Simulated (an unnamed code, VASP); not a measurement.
# SnS in two plane-wave programs

Wanted: the spread between two codes on one cell, functional and k mesh. The structure shown is the end of the VASP relaxation below.

Main program and level: unnamed code; plane waves, with VASP 6.6.1 beside it; single point at PBEsol and band structure at PBEsol.

## Step 1: The structure

The cell holds 8 atoms: 4 S and 4 Sn. Cell: a = 4.148 Å, b = 4.177 Å, c = 24.207 Å, α = 90.0°, β = 90.0°, γ = 90.0°. It derives from SnS. The (0 1 0) slab of SnS, cut from the database cell (so at first; earlier steps may have moved the atoms). Vacuum lies along c.

## Step 2: VASP: relaxation, PBEsol

This run makes the geometry at which the two programs are then compared.

Lines of VASP's logs that name or quote its potential files are left out.

The input, INCAR:

```
SYSTEM = SnS
PREC = Normal
ENCUT = 300
EDIFF = 1E-05
NELM = 120
ISMEAR = 0
SIGMA = 0.05
LREAL = .FALSE.
ALGO = Fast
GGA = PS
NBANDS = 49
LORBIT = 11
LWAVE = .FALSE.
LCHARG = .FALSE.
KPAR = 2
IBRION = 2
NSW = 40
ISIF = 2
EDIFFG = -0.03
POTIM = 0.4
MAXMIX = 40
IDIPOL = 3
LDIPOL = .TRUE.
DIPOL = 0.5 0.5 0.5
```

The input, POSCAR:

```
SnS
1.0
    4.1480000000      0.0000000000      0.0000000000
    0.0000000000      4.1770000000      0.0000000000
    0.0000000000      0.0000000000     24.2069600000
S Sn
4 4
Selective dynamics
Direct
    0.0000000000      0.2500000000      0.3098282500  F F F
    0.0000000000      0.7500000000      0.4530498700  F F F
    0.5000000000      0.2500000000      0.5469501300  T T T
    0.5000000000      0.7500000000      0.6901717500  T T T
    0.5000000000      0.7500000000      0.3245298000  F F F
    0.5000000000      0.2500000000      0.4383483100  F F F
    0.0000000000      0.7500000000      0.5616516900  T T T
    0.0000000000      0.2500000000      0.6754702000  T T T
```

The input, KPOINTS:

```
Automatic mesh
0
Gamma
7 7 1
0 0 0
```

The projector-augmented-wave data sets are S and Sn_d (PBE family, release 64).

Started as:

```
> mpirun -np 2 vasp_std
```

Numbers of over 12 decimals in the logs are rounded to 6 here.

The log of the run:

```text
[banner, memory and clock lines left out]
running    2 mpi-ranks, on    1 nodes
 distrk:  each k-point on    1 cores,    2 groups
 distr:  one band on    1 cores,    1 groups

 POSCAR found type information on POSCAR S Sn
 POSCAR found :  2 types and       8 ions
|                                                                             |
|               ----> ADVICE to this user running VASP <----                  |
|                                                                             |
|     You enforced a specific xc type in the INCAR file but a different       |
|     [... a line on the potential file left out ...]
|     I HOPE YOU KNOW WHAT YOU ARE DOING!                                     |
|                                                                             |

 LDA part: xc-table for (Slater+PW92), standard interpolation
 POSCAR, INCAR and KPOINTS ok, starting setup
 FFT: planning ... GRIDC
 FFT: planning ... GRID_SOFT
 FFT: planning ... GRID
 WAVECAR not read
 entering main loop
       N       E                     dE             d eps       ncg     rms          rms(c)
DAV:   1     0.617134633942E+03    0.61713E+03   -0.29088E+04  1824   0.117E+03
DAV:   2     0.467739100754E+02   -0.57036E+03   -0.55634E+03  1815   0.327E+02
DAV:   3    -0.336378468001E+02   -0.80412E+02   -0.78042E+02  1893   0.144E+02
DAV:   4    -0.378764074333E+02   -0.42386E+01   -0.41867E+01  1838   0.352E+01
DAV:   5    -0.380554607764E+02   -0.17905E+00   -0.17883E+00  2104   0.644E+00    0.933E+00
RMM:   6    -0.360564408515E+02    0.19990E+01   -0.38881E+00  1755   0.668E+00    0.593E+00
RMM:   7    -0.360842211020E+02   -0.27780E-01   -0.16162E+00  1795   0.310E+00    0.271E+00
RMM:   8    -0.360524712190E+02    0.31750E-01   -0.22800E-01  1758   0.246E+00    0.390E-01
RMM:   9    -0.360540404215E+02   -0.15692E-02   -0.75337E-02  2150   0.105E+00    0.308E-01
RMM:  10    -0.360553635002E+02   -0.13231E-02   -0.10937E-02  2279   0.419E-01    0.227E-01
RMM:  11    -0.360561935646E+02   -0.83006E-03   -0.24690E-03  2085   0.189E-01    0.181E-01
RMM:  12    -0.360560175806E+02    0.17598E-03   -0.78220E-04  1885   0.104E-01    0.352E-02
RMM:  13    -0.360560184857E+02   -0.90511E-06   -0.25883E-04  1952   0.574E-02    0.484E-02
RMM:  14    -0.360560577910E+02   -0.39305E-04   -0.83895E-05  1457   0.321E-02    0.157E-02
RMM:  15    -0.360561147341E+02   -0.56943E-04   -0.35707E-05  1200   0.203E-02    0.902E-03
RMM:  16    -0.360562601641E+02   -0.14543E-03   -0.41338E-05  1158   0.197E-02    0.656E-03
RMM:  17    -0.360563144474E+02   -0.54283E-04   -0.11990E-05  1029   0.126E-02    0.505E-03
RMM:  18    -0.360563592354E+02   -0.44788E-04   -0.61500E-06   968   0.972E-03    0.258E-03
RMM:  19    -0.360563858163E+02   -0.26581E-04   -0.41401E-06   919   0.859E-03    0.226E-03
WARNING in EDDRMM: call to ZHEGV failed, returncode =   6  3     34
RMM:  20    -0.360564168811E+02   -0.31065E-04   -0.60402E-06   897   0.861E-03    0.178E-03
RMM:  21    -0.360564283811E+02   -0.11500E-04   -0.69973E-06   748   0.850E-03    0.715E-04
RMM:  22    -0.360564310575E+02   -0.26764E-05   -0.81178E-06   563   0.874E-03
   1 F= -.36056431E+02 E0= -.36056431E+02  d E =-.360564E+02
[... from here on, the cycles between the ionic steps are left out ...]
   2 F= -.36060558E+02 E0= -.36060558E+02  d E =-.412668E-02
   6 F= -.36067849E+02 E0= -.36067849E+02  d E =-.114175E-01
   7 F= -.36070278E+02 E0= -.36070278E+02  d E =-.242935E-02
   8 F= -.36076105E+02 E0= -.36076105E+02  d E =-.825664E-02
   9 F= -.36081051E+02 E0= -.36081051E+02  d E =-.132022E-01
  10 F= -.36084523E+02 E0= -.36084523E+02  d E =-.347242E-02
  11 F= -.36091388E+02 E0= -.36091388E+02  d E =-.103374E-01
  12 F= -.36092246E+02 E0= -.36092246E+02  d E =-.111949E-01
  13 F= -.36093427E+02 E0= -.36093427E+02  d E =-.118125E-02
  14 F= -.36093482E+02 E0= -.36093482E+02  d E =-.123636E-02
  15 F= -.36093493E+02 E0= -.36093493E+02  d E =-.124749E-02
 curvature:  -2.69 expect dE=-0.217E-03 dE for cont linesearch -0.120E-05
 ZBRENT: bracketing found
 ZBRENT: accuracy reached
 trial: gam= 0.14322 g(F)=  0.806E-04 g(S)=  0.000E+00 ort =-0.207E-04 (trialstep = 0.326E+01)
 search vector abs. value=  0.945E-04
 bond charge predicted
       N       E                     dE             d eps       ncg     rms          rms(c)
DAV:   1    -0.360933142237E+02    0.17197E-03   -0.13736E-01  1699   0.104E+00    0.725E-02
RMM:   2    -0.360935437389E+02   -0.22952E-03   -0.30047E-03  1681   0.269E-01    0.982E-02
RMM:   3    -0.360936993317E+02   -0.15559E-03   -0.15076E-03  1985   0.159E-01    0.349E-02
RMM:   4    -0.360937224894E+02   -0.23158E-04   -0.10741E-04  1529   0.435E-02    0.239E-02
RMM:   5    -0.360937290312E+02   -0.65418E-05   -0.46642E-05  1253   0.287E-02
  16 F= -.36093729E+02 E0= -.36093729E+02  d E =-.235923E-03
 trial-energy change:   -0.000236  1 .order   -0.000199   -0.000253   -0.000145
 step:   7.6258(harm=  7.6258)  dis= 0.00330  next Energy=   -36.093789 (dE=-0.296E-03)
 reached required accuracy - stopping structural energy minimisation
```

Hardware: 2 MPI ranks of AMD EPYC 9R14 (Zen 4), shared host.

OUTCAR, selected parts (step 2):

```text
ion  position               nearest neighbor table
   1  0.000  0.250  0.310-   5 2.96   5 2.96   5 2.96   5 2.96
   2  0.000  0.750  0.453-   7 2.63   6 2.96   6 2.96   6 2.96   6 2.96
   3  0.500  0.250  0.547-   6 2.63   7 2.96   7 2.96   7 2.96   7 2.96
   4  0.500  0.750  0.690-   8 2.96   8 2.96   8 2.96   8 2.96
   5  0.500  0.750  0.325-   1 2.96   1 2.96   1 2.96   1 2.96   6 3.46   6 3.46
   6  0.500  0.250  0.438-   3 2.63   2 2.96   2 2.96   2 2.96   2 2.96   5 3.46   5 3.46
   7  0.000  0.750  0.562-   2 2.63   3 2.96   3 2.96   3 2.96   3 2.96   8 3.46   8 3.46
   8  0.000  0.250  0.675-   4 2.96   4 2.96   4 2.96   4 2.96   7 3.46   7 3.46

  LATTYP: Found a simple orthorhombic cell.
 ALAT       =     4.1480000000
 B/A-ratio  =     1.0069913211
 C/A-ratio  =     5.8358148505

 Subroutine GETGRP returns: Found  8 space group operations
 (whereof  2 operations were pure point group operations)

The static configuration has the point symmetry C_1h.
 The point group associated with its full space group is D_2h.

 Found     16 irreducible k-points:

   k-points           NKPTS =     16   k-points in BZ     NKDIM =     16   number of bands    NBANDS=     49

   dimension x,y,z NGX =    18 NGY =   18 NGZ =  108
   dimension x,y,z NGXF=    36 NGYF=   36 NGZF=  216

   ENCUT  =  300.0 eV  22.05 Ry    4.70 a.u.   5.86  5.90 34.19*2*pi/ulx,y,z

   NELECT =      80.0000    total number of electrons

 k-points in reciprocal lattice and weights: Automatic mesh
   0.00000000  0.00000000  0.00000000       0.020
   0.14285714  0.00000000  0.00000000       0.041
   0.28571429  0.00000000  0.00000000       0.041
   0.42857143  0.00000000  0.00000000       0.041
   0.00000000  0.14285714  0.00000000       0.041
   0.14285714  0.14285714  0.00000000       0.082
   0.28571429  0.14285714  0.00000000       0.082
   0.42857143  0.14285714  0.00000000       0.082
   0.00000000  0.28571429  0.00000000       0.041
[...]
0.28571429  0.42857143  0.00000000       0.082
   0.42857143  0.42857143  0.00000000       0.082

 dipolmoment           0.000000      0.000000     -0.005481 electrons x Angstroem

 average (electrostatic) potential at core
       1 -90.6392       2 -91.3729       3 -91.3454       4 -90.6117       5-106.8853
       6-106.6798       7-106.6053       8-106.8445

 E-fermi :   0.2829

 k-point     1 :       0.0000    0.0000    0.0000
  band No.  band energies     occupation
    ...
     36      -2.0282      2.00000
     37      -1.8232      2.00000
     38      -1.8035      2.00000
     39      -1.1366      2.00000
     40      -0.6872      2.00000
     41       1.3648      0.00000
     42       2.1957      0.00000
     43       3.3146      0.00000
     44       3.4461      0.00000
     45       4.0191      0.00000
    ...

 k-point     2 :       0.1429    0.0000    0.0000
  band No.  band energies     occupation
    ...
     36      -1.7225      2.00000
     37      -1.6083      2.00000
     38      -1.5120      2.00000
     39      -0.9379      2.00000
     40      -0.7165      2.00000
     41       1.2251      0.00000
     42       1.7935      0.00000
     43       2.8671      0.00000
     44       3.4101      0.00000
     45       3.5842      0.00000
    ...

 k-point     3 :       0.2857    0.0000    0.0000
  band No.  band energies     occupation
    ...
     36      -1.3918      2.00000
     37      -1.2466      2.00000
     38      -0.7938      2.00000
     39      -0.6004      2.00000
     40      -0.4133      2.00000
     41       0.8792      0.00000
     42       1.0620      0.00000
     43       1.8198      0.00000
     44       2.3930      0.00000
     45       2.4648      0.00000
    ...

  Total      -11.0557583    -10.8041042     -1.3943945      0.0000000      0.0000000      0.0000000
  in kB      -42.2333607    -41.2720337     -5.3266329      0.0000000      0.0000000      0.0000000
  external PRESSURE =     -29.6106758 kB  Pullay stress =       0.0000000 kB

  energy-cutoff  :      300.00
  volume of cell :      419.41
      direct lattice vectors                 reciprocal lattice vectors
     4.148000000  0.000000000  0.000000000     0.241080039  0.000000000  0.000000000
     0.000000000  4.177000000  0.000000000     0.000000000  0.239406272  0.000000000
     0.000000000  0.000000000 24.206960000     0.000000000  0.000000000  0.041310433

 POSITION                                       TOTAL-FORCE (eV/Angst)
 -----------------------------------------------------------------------------------
      0.00000      1.04425      7.50000         0.000000      0.000000      0.138652
      0.00000      3.13275     10.96696         0.000000      0.000000     -0.393145
      2.07400      1.04425     13.22664         0.000000      0.000000     -0.012692
      2.07400      3.13275     16.45746         0.000000      0.000000      0.011719
      2.07400      3.13275      7.85588         0.000000      0.000000      0.047077
      2.07400      1.04425     10.61108         0.000000      0.000000      0.225864
      0.00000      3.13275     13.53079         0.000000      0.000000      0.000135
      0.00000      1.04425     16.16060         0.000000      0.000000     -0.017609
 -----------------------------------------------------------------------------------
    total drift:                                0.000000      0.000000      0.030127

  FREE ENERGIE OF THE ION-ELECTRON SYSTEM (eV)
  ---------------------------------------------------
  free  energy   TOTEN  =       -36.0937290312 eV

  energy  without entropy=      -36.0937290312  energy(sigma->0) =      -36.09372903

 reached required accuracy - stopping structural energy minimisation

 vacuum level on the upper side and lower side of the slab         5.027         4.997

 total charge
# of ion       s       p       d       tot
------------------------------------------
    1        1.353   2.251   0.000   3.604
    2        1.353   2.296   0.000   3.649
    3        1.354   2.287   0.000   3.642
    4        1.353   2.254   0.000   3.608
    5        1.380   0.572   9.971  11.923
    6        1.353   0.682   9.992  12.028
    7        1.348   0.706  10.000  12.054
    8        1.379   0.579   9.975  11.934
--------------------------------------------------
tot         10.874  11.629  39.939  62.441

[... 3 further parts left out ...]
```

## Step 3: unnamed code: single point, PBEsol

The unnamed code runs on its default PAW (the set named soft_2) files.

The same cell, functional, mesh and smearing now go to the unnamed code, which takes its cutoff from its data sets.

The input, input.yaml:

```yaml
crystal:
  lattice:
    - [4.148, 0.0, 0.0]
    - [0.0, 4.177, 0.0]
    - [0.0, 0.0, 24.20696]
  atoms:
    - { symbol: S, position: [0.0, 0.25, 0.30982825] }
    - { symbol: S, position: [0.0, 0.75, 0.45304987] }
    - { symbol: S, position: [0.5, 0.25, 0.54639827] }
    - { symbol: S, position: [0.5, 0.75, 0.67986486] }
    - { symbol: Sn, position: [0.5, 0.75, 0.3245298] }
    - { symbol: Sn, position: [0.5, 0.25, 0.43834831] }
    - { symbol: Sn, position: [0.0, 0.75, 0.55896273] }
    - { symbol: Sn, position: [0.0, 0.25, 0.6676015] }
hamiltonian:
  xc: pbesol
  pseudopotentials: { kind: paw }
kpoints:
  mp_grid: { grid: [7, 7, 1] }
scf:
  occupations: { method: gaussian, width: 0.05 }
  n_extra_bands: 6
efield:
  axis: 3
  dipole_correction: true
  ramp_width: 0.04
output:
  forces: true
  eigenvalues: true
  write_density: true
  write_potential: true
  elf: true
  volumetric_format: npy
```

Started as:

```
> dft run input.yaml --threads 4 --pin off --max-ram 9216MiB --backend cpu --events-out ev --progress --plain --runs-dir out
```

The log of the run:

```text
scf.n_extra_bands = 6 over 40 filled bands (N_el = 80.0): the run solves 46 bands
Engine: dft, aarch64-unknown-linux-gnu
Pseudopotentials: kind: paw
Pseudopotential: S, paw, valence charge 6, recommended cutoff 420 eV (normal), S.paw
Pseudopotential: Sn, paw, valence charge 14, recommended cutoff 420 eV (normal), Sn.paw
Functional definition: PBEsol
  exchange = pbesol_x
  correlation = pbesol_c
Crystal: 8 atoms, lattice volume = 419.415 Å³
Basis set: ecut = 420 eV, 8145 PW (Γ), exchange–correlation on 60×60×324 points (8 copies of the dense FFT grid, shifted against one another)
Bands: 46, of which v1, the nominal top of the filled ones, is band 40 counted from 1 (39 counted from 0)
Symmetry: 4 space group operations
Space group: Pmm2 (ITA 25), of the structure as read, at distance tolerance 7.5e-5 Å
k-points: 16 of 49
Non-local potential: S, projectors of the file, l = 0: 2, l = 1: 2, l = 2: 2
Non-local potential: Sn, projectors of the file, l = 0: 2, l = 1: 2, l = 2: 2, l = 3: 2
PAW form: soft (Blöchl's): semilocal exchange-correlation on the pseudo side does not see the compensation charge
PAW frozen core: S, regenerated for the run's functional, and the local potential with it (the file was generated under x = pbe(κ = 0.804, μ = 0.219515), c = pbe(β = 0.066725))
PAW frozen core: Sn, regenerated for the run's functional, and the local potential with it (the file was generated under x = pbe(κ = 0.804, μ = 0.219515), c = pbe(β = 0.066725))
PAW one-centre angular grid: S, 110 points (default); XC on 64 Gauss nodes
PAW one-centre angular grid: Sn, 590 points (default); XC on 64 Gauss nodes
Initial density: superposition of atomic densities (neutral atoms: chi_scale 0, normalization atom), corrected by the library's trained network
Initial wavefunctions: pseudopotential atomic-orbital guess
Functional: x = pbesol(κ = 0.804, μ = 0.123457), c = pbesol(β = 0.046)
SCF iter   1: F=—  HF=-27340.320955 eV  |F-HF|=—  |Δ(HF+E_count)|=         —  Δρ=3.20e-3  dr2=1.10e-1  ethr=1.77e-3  p=0.001 e·Å  D=4.35e-4 V/Å  ΔV_dip=-0.01 eV  dr2_dipole=3.09e-4  V_vac-E_F(+/−)=4.86/4.87 eV  ⟨swp⟩=8.1  Hψ=3046  notcnv=0
efield: sawtooth ramp at fractional position 0.9748 (placed from the atoms, in the widest stretch of the axis that holds none; the zero of the levels goes with the place), width 0.0400; the density the first Hamiltonian is built on has a dipole p = 0.001 e·Å; the dipole correction subtracts the counter field D = 4.35e-4 V/Å, which shifts the + side's vacuum level by -0.01 eV against the − side's; the planar-averaged density in the ramp window peaks in size at 4.8e-6 e/Å³
preconditioner: auto → Resta (q_TF=auto, 2.070 Å⁻¹)  ε∞=2.1  [insulator: Δε(μ)=0.400 eV  Ē_g=15.263 eV  σ=0.050 eV  W_gap=1.00  n_scr=58 (ndim 8)  ℏωp=16.2 eV  f_vac=0.484  D(μ)=0.00/eV (n_scr^D=0)  ε∞_Penn≈2.1  vacuum switching on, ρ_ref=1.7e-2 e/Å³]
SCF iter   2: F=—  HF=-27340.303812 eV  |F-HF|=—  |Δ(HF+E_count)|=   1.71e-2  Δρ=1.37e-3  dr2=4.94e-2  ethr=1.38e-4  p=0.010 e·Å  D=4.48e-3 V/Å  ΔV_dip=-0.11 eV  dr2_dipole=3.07e-3  V_vac-E_F(+/−)=4.71/4.82 eV  ⟨swp⟩=3.0  Hψ=1205  notcnv=0  defer=25
SCF iter   3: F=—  HF=-27340.300377 eV  |F-HF|=—  |Δ(HF+E_count)|=   3.43e-3  Δρ=8.97e-4  dr2=2.42e-2  ethr=6.17e-5  p=-0.008 e·Å  D=-3.39e-3 V/Å  ΔV_dip=0.08 eV  dr2_dipole=9.63e-3  V_vac-E_F(+/−)=4.90/4.82 eV  ⟨swp⟩=2.2  Hψ=988  notcnv=0  defer=24
SCF iter   4: F=—  HF=-27340.299190 eV  |F-HF|=—  |Δ(HF+E_count)|=   1.19e-3  Δρ=5.85e-4  dr2=1.03e-2  ethr=3.02e-5  p=0.012 e·Å  D=5.06e-3 V/Å  ΔV_dip=-0.12 eV  dr2_dipole=3.58e-3  V_vac-E_F(+/−)=4.81/4.94 eV  ⟨swp⟩=1.9  Hψ=872  notcnv=0  defer=24
SCF iter   5: F=—  HF=-27340.298324 eV  |F-HF|=—  |Δ(HF+E_count)|=   8.66e-4  Δρ=3.16e-4  dr2=9.48e-4  ethr=1.29e-5  p=0.006 e·Å  D=2.51e-3 V/Å  ΔV_dip=-0.06 eV  dr2_dipole=1.77e-4  V_vac-E_F(+/−)=4.83/4.89 eV  ⟨swp⟩=1.8  Hψ=765  notcnv=0  defer=24
SCF iter   6: F=—  HF=-27340.298463 eV  |F-HF|=—  |Δ(HF+E_count)|=   1.40e-4  Δρ=1.34e-4  dr2=1.04e-4  ethr=1.19e-6  p=0.005 e·Å  D=2.07e-3 V/Å  ΔV_dip=-0.05 eV  dr2_dipole=9.74e-6  V_vac-E_F(+/−)=4.84/4.89 eV  ⟨swp⟩=1.9  Hψ=833  notcnv=0  defer=23
SCF iter   7: F=—  HF=-27340.298558 eV  |F-HF|=—  |Δ(HF+E_count)|=   9.44e-5  Δρ=3.37e-5  dr2=1.11e-5  ethr=1.29e-7  p=0.005 e·Å  D=1.98e-3 V/Å  ΔV_dip=-0.05 eV  dr2_dipole=9.16e-7  V_vac-E_F(+/−)=4.84/4.89 eV  ⟨swp⟩=2.0  Hψ=979  notcnv=0  defer=23
SCF iter   8: F=—  HF=-27340.298706 eV  |F-HF|=—  |Δ(HF+E_count)|=   1.48e-4  Δρ=1.01e-5  dr2=8.92e-7  ethr=1.38e-8  p=0.005 e·Å  D=1.98e-3 V/Å  ΔV_dip=-0.05 eV  dr2_dipole=1.13e-7  V_vac-E_F(+/−)=4.84/4.89 eV  ⟨swp⟩=2.0  Hψ=951  notcnv=0  defer=23
SCF iter   9: F=-27340.298706 eV  HF=-27340.298706 eV  |F-HF|=7.39e-8  |Δ(HF+E_count)|=   1.61e-7  Δρ=4.59e-6  dr2=8.54e-8  ethr=1.25e-10  p=0.005 e·Å  D=1.94e-3 V/Å  ΔV_dip=-0.05 eV  dr2_dipole=3.37e-9  V_vac-E_F(+/−)=4.84/4.89 eV  ⟨swp⟩=16.7  Hψ=6658  notcnv=0
SCF 1 converged in 9 iterations: F = -27340.298706 eV  dr2 = 8.54e-8
  greatest PAW one-centre occupation: 0.993 electrons in one spin orbital (limit 2), on the Sn atom at site 5 (counted from 0), in its partial waves of l = 2
SCF converged after 9 iterations
Free energy (F): -27340.298706 eV
Harris-Foulkes:  -27340.298706 eV  (|F-HF|=7.39e-8)
Internal energy: -27340.298706 eV  (E = F + TS)
E sigma→0 (E₀):  -27340.298706 eV
Fermi energy:    1.233650 eV
Dipole field:    D = 0.001999 V/Å  (p = 0.004633 e·Å, saw-weighted, corrected)
Work function:   Φ+ = 4.8440 eV   Φ− = 4.8924 eV
Levels:          The Fermi level and band energies are counted from a zero that moves with the ramp; work functions are not
--- Per-component energies (eV) ---
  E_band       = -977.663126
  E_kinetic    = 1155.287846
  E_local      = -44120.821278  (includes V_loc(G=0)·N_el)
  E_nonlocal   = -9.692473
  E_hartree    = 22072.315934
  E_xc         = -1897.788492
  E_vxc        = -730.639412  (∫ρ·V_xc dr)
  E_paw        = -18583.289551  (= ΣΔE_a)
  E_vpaw       = -1416.414629  (= ΣTr[D̂ρ^β])
  E_aug_tail   = 0.000004  (compensation charges beyond the density's cutoff)
  E_efield     = 0.000005  (sawtooth field / dipole correction)
  E_vefield    = -0.009635  (∫n·V_field dr)
  E_ewald      = 14042.302142
  E_core_change = 1.387156  (= ΣΔE_core)
  E_smearing   = -0.000000  (= −TS)
  E_closure    = -0.000000  (closes the sum)
  Σ components = -27340.298706   (vs F -27340.298706, Δ=0.00e0)
--- Forces (eV/Å), atoms counted from 1 ---
  atom   1  S      0.00000000     0.00000000     0.14365958
  atom   2  S      0.00000000     0.00000000    -0.38306932
  atom   3  S      0.00000000     0.00000000    -0.01696320
  atom   4  S      0.00000000     0.00000000     0.00783072
  atom   5  Sn     0.00000000     0.00000000     0.04588854
  atom   6  Sn     0.00000000     0.00000000     0.23979319
  atom   7  Sn     0.00000000     0.00000000    -0.00761902
  atom   8  Sn     0.00000000     0.00000000    -0.02952911
  max |Σ_I F_I| component: 8.61e-6 eV/Å
--- Band table (eV; the first three rows and the last of 16) ---
  k-point 0: bands = [... 36 lower, -0.8661, -0.8467, -0.1814, 0.2677, 2.3218, 3.1524, 4.2611, 4.3997, ... 2 higher]
  k-point 1: bands = [... 36 lower, -0.6670, -0.5131, -0.0651, 0.2553, 2.3096, 2.6922, 3.7381, 3.8519, ... 2 higher]
  k-point 2: bands = [... 36 lower, -0.0038, 0.1485, 0.4552, 0.5721, 1.4650, 2.0015, 3.0942, 3.4007, ... 2 higher]
  k-point 15: bands = [... 36 lower, -1.0616, -0.8382, -0.0251, 0.0643, 1.8688, 2.1497, 3.8528, 4.0805, ... 2 higher]
```

Elapsed: 13 s, on 4 threads of Arm Neoverse V1, shared host; peak memory 0.87 GiB; 49 s of CPU time.

The column dr2 measures how far the density is from self-consistency, as an energy; F and HF (Harris–Foulkes) agree once it is small.

(Continued in part 2 of 2.)

[Lines on the potential files, build, host, timing and source positions are cut from VASP's logs without a mark.]

[Logs are printed without paths, hosts, clocks, repeated set-up lines and the standing remarks that a program may print on its own settings, such as how far it seeks lower states.]

[Hosts, paths, dates, database ids (printed as entryN), source tags and the programs' standing remarks are cut or masked in the printed files.]
